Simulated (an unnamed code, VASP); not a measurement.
# CaS (Oldhamite): VASP beside the unnamed code, part 2 of 2

Aim: how closely do two programs agree when they are given the same cell, functional and k mesh? The cell is taken from a series of VASP runs on this material, whose earlier steps may have relaxed, scaled or displaced it; both programs get it as it stands.

VASP 6.6.1 and the unnamed code.

So far. Step 4 (Comparison): The walks stopped with -0.01 GPa left in the unnamed code and 0.01 GPa in VASP; each walk ends within a tolerance, so the volume difference is uncertain by about these residues over the bulk modulus, most in soft cells.

## (5) VASP: relaxation of cell and atoms, PBEsol with D3(BJ)

Level of this step: PBEsol with D3(BJ); plane waves and PAW (Ca_sv, S) (VASP).

The relaxed volume is the usual yardstick between codes: its relative difference is about their pressure difference at one cell divided by the bulk modulus. The cell compared in this pair holds 43.12 Å³, against 47.34 Å³ for the pair before.

Contents of INCAR:

```
SYSTEM = CaS
PREC = Accurate
ENCUT = 450
EDIFF = 1E-06
NELM = 100
ISMEAR = 0
SIGMA = 0.03
LREAL = .FALSE.
ALGO = Normal
GGA = PS
IVDW = 12
NBANDS = 14
LORBIT = 11
LWAVE = .FALSE.
LCHARG = .FALSE.
KPAR = 4
IBRION = 2
NSW = 50
ISIF = 3
EDIFFG = -0.006
```

Contents of POSCAR:

```
CaS
1.0
    0.0000000000      2.7832936913      2.7832936913
    2.7832936913      0.0000000000      2.7832936913
    2.7832936913      2.7832936913      0.0000000000
Ca S
1 1
Direct
    0.0000000000      0.0000000000      0.0000000000
    0.5000000000      0.5000000000      0.5000000000
```

Contents of KPOINTS:

```
Automatic mesh
0
Gamma
6 6 6
0 0 0
```

The projector-augmented-wave data sets are Ca_sv and S (PBE family, release 64).

Launch:

```console
$ mpirun -np 4 vasp_std
```

Numbers of over 12 decimals in the logs are rounded to 6 here.

The log of the run:

```text
[banner, memory and clock lines left out]
running    4 mpi-ranks, on    1 nodes
[...]
|                                                                             |
|               ----> ADVICE to this user running VASP <----                  |
|                                                                             |
|     You enforced a specific xc type in the INCAR file but a different       |
|     [... a line on the potential file left out ...]
|     I HOPE YOU KNOW WHAT YOU ARE DOING!                                     |
|                                                                             |

 LDA part: xc-table for (Slater+PW92), standard interpolation
 POSCAR, INCAR and KPOINTS ok, starting setup
[...]
entering main loop
       N       E                     dE             d eps       ncg     rms          rms(c)
DAV:   1     0.106267959010E+03    0.10627E+03   -0.71723E+03   448   0.967E+02
DAV:   2    -0.645638859142E+01   -0.11272E+03   -0.10646E+03   550   0.251E+02
DAV:   3    -0.108795675113E+02   -0.44232E+01   -0.43887E+01   582   0.503E+01
DAV:   4    -0.111225648168E+02   -0.24300E+00   -0.24279E+00   664   0.955E+00
[...]
DAV:  10    -0.109001515348E+02   -0.95727E-04   -0.16726E-04   664   0.947E-02    0.170E-02
DAV:  11    -0.109001618461E+02   -0.10311E-04   -0.25887E-05   502   0.545E-02    0.866E-03
DAV:  12    -0.109001616204E+02    0.22571E-06   -0.11659E-06   432   0.830E-03
   1 F= -.11570917E+02 E0= -.11570917E+02  d E =-.115709E+02
[...]
reached required accuracy - stopping structural energy minimisation
```

Hardware: 4 MPI ranks of AMD EPYC 7R43 (Zen 3), shared host.

Parts of OUTCAR (step 5):

```text
 Edisp (eV)   -0.67076

  Total       0.00499     0.00499     0.00499     0.00000     0.00000    -0.00000
  in kB       0.18536     0.18536     0.18536     0.00000     0.00000    -0.00000
  external pressure =        0.19 kB  Pullay stress =        0.00 kB

 POSITION                                       TOTAL-FORCE (eV/Angst)
 -----------------------------------------------------------------------------------
      0.00000      0.00000      0.00000        -0.000000     -0.000000      0.000000
      2.78329      2.78329      2.78329         0.000000      0.000000     -0.000000
 -----------------------------------------------------------------------------------
    total drift:                                0.000000      0.000000      0.000000

  FREE ENERGIE OF THE ION-ELECTRON SYSTEM (eV)
  ---------------------------------------------------
  free  energy   TOTEN  =       -11.5709170617 eV

  energy  without entropy=      -11.5709170617  energy(sigma->0) =      -11.57091706

[... 2 parts as in an earlier step ...]

[... 2 further parts left out ...]
[key lines of the parts left out:]
E-fermi :   3.3251
```

## (6) the unnamed code: relaxation of cell and atoms, PBEsol with D3(BJ)

The same cell, functional, mesh and smearing now go to the unnamed code, which takes its cutoff from its data sets.

The cell is taken from a series of VASP runs on this material, whose earlier steps may have relaxed, scaled or displaced it; both programs get it as it stands.

Contents of input.yaml:

```yaml
crystal:
  lattice:
    - [0.0, 2.7832936913, 2.7832936913]
    - [2.7832936913, 0.0, 2.7832936913]
    - [2.7832936913, 2.7832936913, 0.0]
  atoms:
    - { symbol: Ca, position: [0.0, 0.0, 0.0] }
    - { symbol: S, position: [0.5, 0.5, 0.5] }
hamiltonian:
  xc: pbesol
  pseudopotentials: { kind: paw }
  dispersion: d3bj
kpoints:
  mp_grid: { grid: [6, 6, 6] }
scf:
  occupations: { method: gaussian, width: 0.03 }
relax:
  f_tol: 0.01
  max_steps: 60
  cell: { stress_tol: 0.05 }
output:
  forces: true
  stress: true
```

Launch:

```console
$ dft run input.yaml --threads 4 --pin off --max-ram 9216MiB --backend cpu --events-out ev --progress --plain --runs-dir out
```

The log of the run:

```text
[...]
Crystal: 2 atoms, lattice volume = 43.123 Å³
Basis set: ecut = 420 eV, 869 PW (Γ), exchange–correlation on 54×54×54 points (8 copies of the dense FFT grid, shifted against one another)
Bands: 12, of which v1, the nominal top of the filled ones, is band 8 counted from 1 (7 counted from 0)
Symmetry: 48 space group operations
[...]
k-points: 16 of 216
[...]
-0.000000      -0.000701      -0.000000
       -0.000000      -0.000000      -0.000701
  P = ⅓ Tr σ = -0.0007 GPa (-0.007 kbar)
--- Relaxed structure (3 steps of the walk, 3 accepted, 1 SCFs on fresh bases) ---
[...]
cell:  # Å, volume = 42.9898 Å³
    - [0, 2.780430, 2.780430]
    - [2.780430, 0, 2.780430]
    - [2.780430, 2.780430, 0]
  atoms:
    - { symbol: Ca, position: [0, 0, 0] }
    - { symbol: S, position: [0.500000, 0.500000, 0.500000] }
[key lines of the parts left out:]
SCF converged after 6 iterations
Free energy (F): -2683.712934 eV
Fermi energy:    7.683708 eV
```

Elapsed: 1.3 s, on 4 threads of Arm Neoverse V2, shared host; peak memory 0.29 GiB; 2.8 s of CPU time.

## (7) Comparison

What differs besides the data sets and the points named for the pairs above, as far as they apply: the unnamed code makes its cores anew for this functional, VASP keeps those of its PBE data sets. Total energies have different zeros and are not compared.

Compared:

```tsv
quantity	unnamed code	VASP	difference
volume (Å³)	42.99	43.12	-0.31 %
edge a after relaxation, in the typed setting (Å)	3.932	3.936	-0.10 %
```

The walks stopped with 0.00 GPa left in the unnamed code and 0.02 GPa in VASP; each walk ends within a tolerance, so the volume difference is uncertain by about these residues over the bulk modulus, most in soft cells.

## (8) Results

| Quantity | Value |
| --- | --- |
| difference in volume (relaxation of cell and atoms, PBE) | -0.22 % |
| difference in volume (relaxation of cell and atoms, PBEsol with D3(BJ)) | -0.31 % |

The difference in volume is -0.31 % (relaxation of cell and atoms, PBEsol with D3(BJ)), within the 1.2 % picked in this series as the mark of a large difference, as far as the stopping tolerances let one tell. Such differences can come from data sets, numerical settings and the points named under the comparisons, not from the functional's error against experiment.

[Lines on the potential files, build, host, timing and source positions are cut from VASP's logs without a mark.]

[Logs are printed without paths, hosts, clocks, repeated set-up lines and the standing remarks that a program may print on its own settings, such as how far it seeks lower states.]

[Hosts, paths, dates, database ids (printed as entryN), source tags and the programs' standing remarks are cut or masked in the printed files.]
